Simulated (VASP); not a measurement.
# WN2: band edges, masses and strain, part 7 of 11

Wanted: where the band edges of WN2 lie, how heavy the carriers are and how strain moves the gap. The start is a computed cell from the Materials Project.

VASP 6.6.1, plane waves and PAW; the level of theory is named at each step.

So far, least gap on mesh and path (eV): step 3 (bands on a dense mesh, LDA) 1.16; step 5 (bands with spin-orbit coupling, LDA, spin-orbit coupling) 0.842; step 8 (bands on the mesh of the strain series, LDA) 1.15; step 10 (bands of the strained cell, strain hydrostatic -0.5 %, LDA) 1.20.

### Step 12. Bands of the strained cell, strain hydrostatic 0.5 %

Level of this step: LDA; plane waves and PAW (W, N) (VASP).

File INCAR:

```
SYSTEM = WN2
PREC = Accurate
ENCUT = 520
EDIFF = 1E-06
NELM = 100
ISMEAR = 0
SIGMA = 0.02
LREAL = .FALSE.
ALGO = Normal
GGA = CA
NBANDS = 21
LASPH = .TRUE.
LORBIT = 11
LWAVE = .FALSE.
LCHARG = .FALSE.
KPAR = 4
ISIF = 2
```

File POSCAR:

```
WN2
1.0
    2.9309941123      0.0000000000      0.0000000000
   -1.4654970561      2.5383153596      0.0000000000
    0.0000000000      0.0000000000      3.9206145450
W N
1 2
Direct
    0.6666666670      0.3333333330      0.5000000000
    0.0000000000      0.0000000000      0.8183885083
    0.0000000000      0.0000000000      0.1816114917
```

File KPOINTS:

```
Automatic mesh
0
Gamma
10 10 8
0 0 0
```

File KPOINTS_OPT:

```
Line mode
16
Line-mode
Reciprocal
  0.00000000   0.00000000   0.00000000 GAMMA
  0.50000000   0.00000000   0.00000000 M

  0.50000000   0.00000000   0.00000000 M
  0.33333333   0.33333333   0.00000000 K

  0.33333333   0.33333333   0.00000000 K
  0.00000000   0.00000000   0.00000000 GAMMA

  0.00000000   0.00000000   0.00000000 GAMMA
  0.00000000   0.00000000   0.50000000 A

  0.00000000   0.00000000   0.50000000 A
  0.50000000   0.00000000   0.50000000 L

  0.50000000   0.00000000   0.50000000 L
  0.33333333   0.33333333   0.50000000 H

  0.33333333   0.33333333   0.50000000 H
  0.00000000   0.00000000   0.50000000 A

  0.50000000   0.00000000   0.50000000 L
  0.50000000   0.00000000   0.00000000 M

  0.33333333   0.33333333   0.00000000 K
  0.33333333   0.33333333   0.50000000 H
```

PAW data sets: W and N (LDA family, release 64).

Launch:

```sh
$ mpirun -np 4 vasp_std
```

What it wrote:

```text
[... set-up lines as in an earlier step ...]
 entering main loop
       N       E                     dE             d eps       ncg     rms          rms(c)
DAV:   1     0.418294391144E+02    0.41829E+02   -0.73137E+03  2940   0.711E+02
DAV:   2    -0.348871031177E+02   -0.76717E+02   -0.70163E+02  3601   0.181E+02
DAV:   3    -0.374177477105E+02   -0.25306E+01   -0.24965E+01  3440   0.290E+01
DAV:   4    -0.374245959336E+02   -0.68482E-02   -0.68474E-02  3265   0.173E+00
[...]
DAV:  10    -0.339501497600E+02    0.41379E-03   -0.11835E-03  3378   0.202E-01    0.545E-02
DAV:  11    -0.339501460174E+02    0.37426E-05   -0.64651E-05  3303   0.498E-02    0.449E-02
DAV:  12    -0.339501460967E+02   -0.79250E-07   -0.50204E-06  3345   0.147E-02
   1 F= -.33950146E+02 E0= -.33950146E+02  d E =-.117668E-48
 Start KPOINTS_OPT (optional k-point list driver)
k-point batch [1-70\144]
       N       E                     dE             ncg
DAV:   1     0.541383910552E+04   -0.20934E+05     2940
DAV:   2     0.133841497703E+02   -0.54005E+04     3614
DAV:   3    -0.161083516408E+03   -0.17447E+03     3451
DAV:   4    -0.161586997214E+03   -0.50348E+00     3325
DAV:   5    -0.161588888110E+03   -0.18909E-02     3466
DAV:   6    -0.161588899483E+03   -0.11374E-04     3292
DAV:   7    -0.161588899609E+03   -0.12547E-06     2929
[...]
k-point batch [141-144\144]
       N       E                     dE             ncg
DAV:   1     0.448520449204E+05   -0.26929E+04      168
DAV:   2     0.445725467006E+05   -0.27950E+03      227
DAV:   3     0.445637678115E+05   -0.87789E+01      208
DAV:   4     0.445637392748E+05   -0.28537E-01      193
DAV:   5     0.445637391567E+05   -0.11807E-03      203
DAV:   6     0.445637391559E+05   -0.85664E-06      193
```

Elapsed: 21 s, on 4 MPI ranks of Intel Xeon Platinum 8488C (Sapphire Rapids), shared host; peak memory 0.71 GiB; 76 s of CPU time.

Parts of OUTCAR (step 12):

```text
  Total       -2.9302151     -2.9302151     -3.4414417     -0.0000000      0.0000000     -0.0000000
  in kB     -160.9516411   -160.9516411   -189.0324362     -0.0000000      0.0000000     -0.0000000
  external PRESSURE =    -170.3119061 kB  Pullay stress =       0.0000000 kB

 POSITION                                       TOTAL-FORCE (eV/Angst)
 -----------------------------------------------------------------------------------
      1.46550      0.84611      1.96031        -0.000000      0.000000      0.000000
      0.00000      0.00000      3.20859         0.000000     -0.000000     -0.000578
      0.00000      0.00000      0.71203         0.000000      0.000000      0.000578
 -----------------------------------------------------------------------------------
    total drift:                                0.000000     -0.000000      0.000000

  FREE ENERGIE OF THE ION-ELECTRON SYSTEM (eV)
  ---------------------------------------------------
  free  energy   TOTEN  =       -33.9501460967 eV

  energy  without entropy=      -33.9501460967  energy(sigma->0) =      -33.95014610

[... 2 parts as in an earlier step ...]

[... 1 further part left out ...]
[key lines of the parts left out:]
E-fermi :   7.7548
```

Electronic bands along the path, in eV, zero at the valence-band top; v1 is the highest filled band, c1 the lowest empty one:

```
          point     v4     v3     v2     v1    c1    c2    c3    c4
              Γ  -5.98  -2.06  -2.06  -1.18  1.28  1.28  3.61  4.20
0.53 of the way  -5.29  -3.18  -2.52  -2.36  1.91  2.19  4.41  5.95
              M  -4.89  -3.85  -3.06  -2.25  3.06  3.22  5.21  7.12
0.53 of the way  -5.94  -5.31  -1.87  -1.43  2.00  4.15  4.75  7.50
              K  -6.99  -5.88  -1.40  -0.75  1.23  4.50  4.62  7.74
0.47 of the way  -5.47  -4.13  -2.44  -1.78  2.00  2.62  4.31  6.42
              Γ  -5.98  -2.06  -2.06  -1.18  1.28  1.28  3.61  4.20
0.47 of the way  -5.69  -3.01  -3.01  -1.64  2.04  2.04  3.85  4.16
              A  -4.92  -4.31  -4.31  -3.19  2.38  2.38  4.51  4.51
0.53 of the way  -5.82  -5.56  -2.70  -1.86  2.39  3.29  3.70  4.06
              L  -6.39  -5.46  -1.94  -1.03  3.68  3.69  4.10  4.50
0.47 of the way  -6.01  -5.05  -2.29  -0.71  2.09  3.20  4.31  4.72
              H  -6.06  -3.70  -3.62   0.00  1.57  1.77  4.22  5.44
0.47 of the way  -5.56  -5.41  -2.47  -1.53  1.82  3.49  4.07  4.13
              A  -4.92  -4.31  -4.31  -3.19  2.38  2.38  4.51  4.51
      jump to L  -6.39  -5.46  -1.94  -1.03  3.68  3.69  4.10  4.50
0.47 of the way  -6.03  -3.90  -2.14  -2.12  3.35  3.39  4.68  5.84
              M  -4.89  -3.85  -3.06  -2.25  3.06  3.22  5.21  7.12
      jump to K  -6.99  -5.88  -1.40  -0.75  1.23  4.50  4.62  7.74
0.47 of the way  -7.31  -4.52  -1.89  -1.00  1.46  2.93  5.32  6.17
              H  -6.06  -3.70  -3.62   0.00  1.57  1.77  4.22  5.44
```

Of the projections kept (W, N), the largest for each band there; the rest of the weight can lie on other orbitals:

```
point      v4      v3      v2      v1      c1      c2      c3      c4
    Γ  N 0.51  W 0.54  W 0.54  W 0.83  W 0.70  W 0.70  N 0.59  W 0.61
    M  N 0.85  W 0.61  N 0.61  W 0.87  W 0.86  W 0.99  W 0.62  W 0.55
    K  N 0.70  W 0.66  W 0.89  N 0.77  W 0.91  W 0.78  W 0.82  W 0.50
    Γ  N 0.51  W 0.54  W 0.54  W 0.83  W 0.70  W 0.70  N 0.59  W 0.61
    A  N 0.72  W 0.73  W 0.73  W 0.85  W 0.87  W 0.87  N 0.57  N 0.57
    L  N 0.81  W 0.63  W 0.81  N 0.69  W 0.88  W 0.93  W 0.67  W 0.77
```

On this path the gap is indirect, 1.11 eV, with the valence top at H and the conduction bottom between H and A. The least direct gap is 1.40 eV.

### Step 13. Strained cell, atoms relaxed, strain along x -0.5 %

INCAR: that of step 12 with these lines changed.

```diff
@@ -10,3 +10,3 @@
 GGA = CA
-NBANDS = 21
+NBANDS = 14
 LASPH = .TRUE.
@@ -16,2 +16,5 @@
 KPAR = 4
+IBRION = 2
+NSW = 30
 ISIF = 2
+EDIFFG = -0.003
```

File POSCAR:

```
WN2
1.0
    2.9018299917      0.0000000000      0.0000000000
   -1.4509149959      2.5256869250      0.0000000000
    0.0000000000      0.0000000000      3.9011090000
W N
1 2
Direct
    0.6666666670      0.3333333330      0.5000000000
    0.0000000000      0.0000000000      0.8186871554
    0.0000000000      0.0000000000      0.1813128446
```

KPOINTS is that of step 12.

Launch:

```sh
$ mpirun -np 4 vasp_std
```

What it wrote:

```text
[... set-up lines as in an earlier step ...]
 entering main loop
       N       E                     dE             d eps       ncg     rms          rms(c)
DAV:   1     0.490161000688E+02    0.49016E+02   -0.78794E+03  4340   0.107E+03
DAV:   2    -0.340768067176E+02   -0.83093E+02   -0.75806E+02  5596   0.241E+02
DAV:   3    -0.374245211064E+02   -0.33477E+01   -0.33063E+01  5564   0.461E+01
DAV:   4    -0.374484697483E+02   -0.23949E-01   -0.23933E-01  4888   0.413E+00
[...]
DAV:  10    -0.339973821987E+02    0.32579E-03   -0.15075E-03  5462   0.302E-01    0.702E-02
DAV:  11    -0.339973816551E+02    0.54358E-06   -0.55046E-05  5240   0.584E-02    0.509E-02
DAV:  12    -0.339973822424E+02   -0.58728E-06   -0.66131E-06  5558   0.214E-02
   1 F= -.33997382E+02 E0= -.33997382E+02  d E =-.339974E+02
[... from here on, the cycles between the ionic steps are left out ...]
   2 F= -.33997254E+02 E0= -.33997254E+02  d E =0.128476E-03
   3 F= -.33997453E+02 E0= -.33997453E+02  d E =-.703658E-04
   4 F= -.33997453E+02 E0= -.33997453E+02  d E =-.702922E-04
   5 F= -.33997453E+02 E0= -.33997453E+02  d E =-.232624E-06
   6 F= -.33997453E+02 E0= -.33997453E+02  d E =-.661874E-06
[...]
reached required accuracy - stopping structural energy minimisation
```

Run time: 41 s. Hardware: 4 MPI ranks; peak memory 0.72 GiB.

Parts of OUTCAR (step 13):

```text
  Total       -1.5251932     -1.8911245     -2.0091985      0.0000000      0.0000000      0.0000000
  in kB      -85.4664900   -105.9720040   -112.5884539      0.0000000      0.0000000      0.0000000
  external PRESSURE =    -101.3423160 kB  Pullay stress =       0.0000000 kB

 POSITION                                       TOTAL-FORCE (eV/Angst)
 -----------------------------------------------------------------------------------
      1.45091      0.84250      1.95055         0.000000     -0.000528      0.000000
      1.45091      2.52538      3.19482        -0.000000      0.000264     -0.001457
      1.45091      2.52538      0.70629        -0.000000      0.000264      0.001457
 -----------------------------------------------------------------------------------
    total drift:                                0.000000      0.000306     -0.000000

  FREE ENERGIE OF THE ION-ELECTRON SYSTEM (eV)
  ---------------------------------------------------
  free  energy   TOTEN  =       -33.9974531964 eV

  energy  without entropy=      -33.9974531964  energy(sigma->0) =      -33.99745320

[... 1 part as in an earlier step ...]

[... 3 further parts left out ...]
[key lines of the parts left out:]
E-fermi :   7.9224
```

The run keeps the 4 symmetry operations of its start, so it cannot find a distortion of lower symmetry.

Hardly anything moved in the relaxation; the energy changed by under 0.2 meV an atom.

### Step 14. Bands of the strained cell, strain along x -0.5 %

INCAR: that of step 13 with these lines changed.

```diff
@@ -10,3 +10,3 @@
 GGA = CA
-NBANDS = 14
+NBANDS = 21
 LASPH = .TRUE.
@@ -16,5 +16,2 @@
 KPAR = 4
-IBRION = 2
-NSW = 30
 ISIF = 2
-EDIFFG = -0.003
```

File POSCAR:

```
WN2
1.0
    2.9018299917      0.0000000000      0.0000000000
   -1.4509149959      2.5256869250      0.0000000000
    0.0000000000      0.0000000000      3.9011090000
W N
1 2
Direct
    0.6667863564      0.3335727119      0.5000000000
    0.9999401553      0.9998803106      0.8189519169
    0.9999401553      0.9998803106      0.1810480831
```

KPOINTS is that of step 13.

File KPOINTS_OPT:

```
Line mode
16
Line-mode
Reciprocal
  0.00000000   0.00000000   0.00000000 GAMMA
 -0.66500417   0.33250208   0.00000000 X

 -0.66500417   0.33250208   0.00000000 X
 -0.50000000   0.00000000   0.00000000 S

 -0.50000000   0.00000000   0.00000000 S
 -0.50000000   0.00000000   0.50000000 R

 -0.50000000   0.00000000   0.50000000 R
 -0.66500417   0.33250208   0.50000000 A

 -0.66500417   0.33250208   0.50000000 A
  0.00000000   0.00000000   0.50000000 Z

  0.00000000   0.00000000   0.50000000 Z
  0.00000000   0.00000000   0.00000000 GAMMA

  0.00000000   0.00000000   0.00000000 GAMMA
  0.00000000  -0.50000000   0.00000000 Y

  0.00000000  -0.50000000   0.00000000 Y
 -0.33499583  -0.33250208   0.00000000 X1

 -0.33499583  -0.33250208   0.00000000 X1
 -0.33499583  -0.33250208   0.50000000 A1

 -0.33499583  -0.33250208   0.50000000 A1
  0.00000000  -0.50000000   0.50000000 T

  0.00000000  -0.50000000   0.50000000 T
  0.00000000  -0.50000000   0.00000000 Y

  0.00000000   0.00000000   0.50000000 Z
  0.00000000  -0.50000000   0.50000000 T
```

Launch:

```sh
$ mpirun -np 4 vasp_std
```

What it wrote:

```text
[... set-up lines as in an earlier step ...]
 entering main loop
       N       E                     dE             d eps       ncg     rms          rms(c)
DAV:   1     0.412767288709E+02    0.41277E+02   -0.74158E+03  6510   0.716E+02
DAV:   2    -0.349977201173E+02   -0.76274E+02   -0.69954E+02  7924   0.180E+02
DAV:   3    -0.374439325364E+02   -0.24462E+01   -0.24112E+01  7606   0.286E+01
DAV:   4    -0.374505141030E+02   -0.65816E-02   -0.65807E-02  7220   0.168E+00
[...]
DAV:  10    -0.339974557942E+02    0.40389E-03   -0.11743E-03  7473   0.202E-01    0.583E-02
DAV:  11    -0.339974531171E+02    0.26771E-05   -0.59883E-05  7300   0.478E-02    0.517E-02
DAV:  12    -0.339974531667E+02   -0.49549E-07   -0.47534E-06  7388   0.146E-02
   1 F= -.33997453E+02 E0= -.33997453E+02  d E =-.160454E-45
 Start KPOINTS_OPT (optional k-point list driver)
k-point batch [1-155\192]
       N       E                     dE             ncg
DAV:   1     0.118568836572E+05   -0.76742E+05     6510
DAV:   2     0.359268490285E+03   -0.11498E+05     7891
DAV:   3     0.183553598204E+01   -0.35743E+03     7683
DAV:   4     0.813891667052E+00   -0.10216E+01     7385
DAV:   5     0.809874185231E+00   -0.40175E-02     7609
DAV:   6     0.809849188212E+00   -0.24997E-04     7221
DAV:   7     0.809848888725E+00   -0.29949E-06     6380
k-point batch [156-192\192]
       N       E                     dE             ncg
DAV:   1     0.714266922900E+05   -0.20157E+05     1554
DAV:   2     0.686546091624E+05   -0.27721E+04     1922
DAV:   3     0.685662105780E+05   -0.88399E+02     1849
DAV:   4     0.685659351091E+05   -0.27547E+00     1754
DAV:   5     0.685659341450E+05   -0.96409E-03     1794
DAV:   6     0.685659341395E+05   -0.54795E-05     1709
DAV:   7     0.685659341395E+05   -0.65789E-07     1511
```

It took 30 s on 4 MPI ranks; peak memory 0.99 GiB.

Parts of OUTCAR (step 14):

```text
  Total       -1.5250333     -1.8913342     -2.0113637      0.0000000      0.0000000      0.0000000
  in kB      -85.4575332   -105.9837527   -112.7097840      0.0000000      0.0000000      0.0000000
  external PRESSURE =    -101.3836900 kB  Pullay stress =       0.0000000 kB

 POSITION                                       TOTAL-FORCE (eV/Angst)
 -----------------------------------------------------------------------------------
      1.45091      0.84250      1.95055         0.000000     -0.000556      0.000000
      1.45091      2.52538      3.19482        -0.000000      0.000278     -0.001799
      1.45091      2.52538      0.70629        -0.000000      0.000278      0.001799
 -----------------------------------------------------------------------------------
    total drift:                                0.000000      0.000105     -0.000000

  FREE ENERGIE OF THE ION-ELECTRON SYSTEM (eV)
  ---------------------------------------------------
  free  energy   TOTEN  =       -33.9974531667 eV

  energy  without entropy=      -33.9974531667  energy(sigma->0) =      -33.99745317

[... 1 part as in an earlier step ...]

[... 2 further parts left out ...]
[key lines of the parts left out:]
E-fermi :   8.0200
```

Within 0.02 Å the cell has space group P-6m2; at a tight tolerance a small distortion makes it Amm2.

### Step 15. Strained cell, atoms relaxed, strain along x 0.5 %

INCAR: that of step 14 with these lines changed.

```diff
@@ -10,3 +10,3 @@
 GGA = CA
-NBANDS = 21
+NBANDS = 14
 LASPH = .TRUE.
@@ -16,2 +16,5 @@
 KPAR = 4
+IBRION = 2
+NSW = 30
 ISIF = 2
+EDIFFG = -0.003
```

File POSCAR:

```
WN2
1.0
    2.9309941123      0.0000000000      0.0000000000
   -1.4654970561      2.5256869250      0.0000000000
    0.0000000000      0.0000000000      3.9011090000
W N
1 2
Direct
    0.6666666670      0.3333333330      0.5000000000
    0.0000000000      0.0000000000      0.8186871554
    0.0000000000      0.0000000000      0.1813128446
```

KPOINTS is that of step 14.

Launch:

```sh
$ mpirun -np 4 vasp_std
```

What it wrote:

```text
[... set-up lines as in an earlier step ...]
 entering main loop
       N       E                     dE             d eps       ncg     rms          rms(c)
DAV:   1     0.493677024274E+02    0.49368E+02   -0.78330E+03  4348   0.107E+03
DAV:   2    -0.339760547352E+02   -0.83344E+02   -0.75853E+02  5676   0.240E+02
DAV:   3    -0.374234253742E+02   -0.34474E+01   -0.33990E+01  5380   0.466E+01
DAV:   4    -0.374503418864E+02   -0.26917E-01   -0.26901E-01  5068   0.429E+00
[...]
DAV:  10    -0.339771588267E+02    0.32708E-03   -0.15055E-03  5498   0.298E-01    0.655E-02
DAV:  11    -0.339771583933E+02    0.43336E-06   -0.55876E-05  5132   0.592E-02    0.475E-02
DAV:  12    -0.339771590700E+02   -0.67661E-06   -0.68867E-06  5624   0.217E-02
   1 F= -.33977159E+02 E0= -.33977159E+02  d E =-.339772E+02
[... from here on, the cycles between the ionic steps are left out ...]
   2 F= -.33977018E+02 E0= -.33977018E+02  d E =0.140900E-03
   3 F= -.33977226E+02 E0= -.33977226E+02  d E =-.670292E-04
   4 F= -.33977226E+02 E0= -.33977226E+02  d E =-.669671E-04
   5 F= -.33977226E+02 E0= -.33977226E+02  d E =-.399254E-06
   6 F= -.33977227E+02 E0= -.33977227E+02  d E =-.899045E-06
[...]
reached required accuracy - stopping structural energy minimisation
```

The job ended after 40 s (4 MPI ranks; peak memory 0.72 GiB; 2.5 min of CPU time).

From OUTCAR (step 15):

```text
  Total       -2.5847745     -2.2318686     -2.3838801     -0.0000000      0.0000000      0.0000000
  in kB     -143.4005096   -123.8216727   -132.2551041     -0.0000000      0.0000000      0.0000000
  external PRESSURE =    -133.1590955 kB  Pullay stress =       0.0000000 kB

 POSITION                                       TOTAL-FORCE (eV/Angst)
 -----------------------------------------------------------------------------------
      1.46550      0.84132      1.95055         0.000000      0.000453      0.000000
      0.00000      0.00029      3.19276        -0.000000     -0.000226      0.001339
      0.00000      0.00029      0.70835        -0.000000     -0.000226     -0.001339
 -----------------------------------------------------------------------------------
    total drift:                                0.000000     -0.000183      0.000000

  FREE ENERGIE OF THE ION-ELECTRON SYSTEM (eV)
  ---------------------------------------------------
  free  energy   TOTEN  =       -33.9772269361 eV

  energy  without entropy=      -33.9772269361  energy(sigma->0) =      -33.97722694

[... 2 parts as in an earlier step ...]

[... 2 further parts left out ...]
[key lines of the parts left out:]
E-fermi :   7.8621
```

Hardly anything moved in the relaxation; the energy changed by under 0.2 meV an atom.

(Part 7 of 11 ends here.)

[Lines on the potential files, build, host, timing and source positions are cut from VASP's logs without a mark.]

[Logs are printed without paths, hosts, clocks, repeated set-up lines and the standing remarks that a program may print on its own settings, such as how far it seeks lower states.]

[Hosts, paths, dates, database ids (printed as entryN), source tags and the programs' standing remarks are cut or masked in the printed files.]

[In band tables of VASP the shares of atoms and orbitals are scaled to a sum of 1 inside the atoms' spheres.]
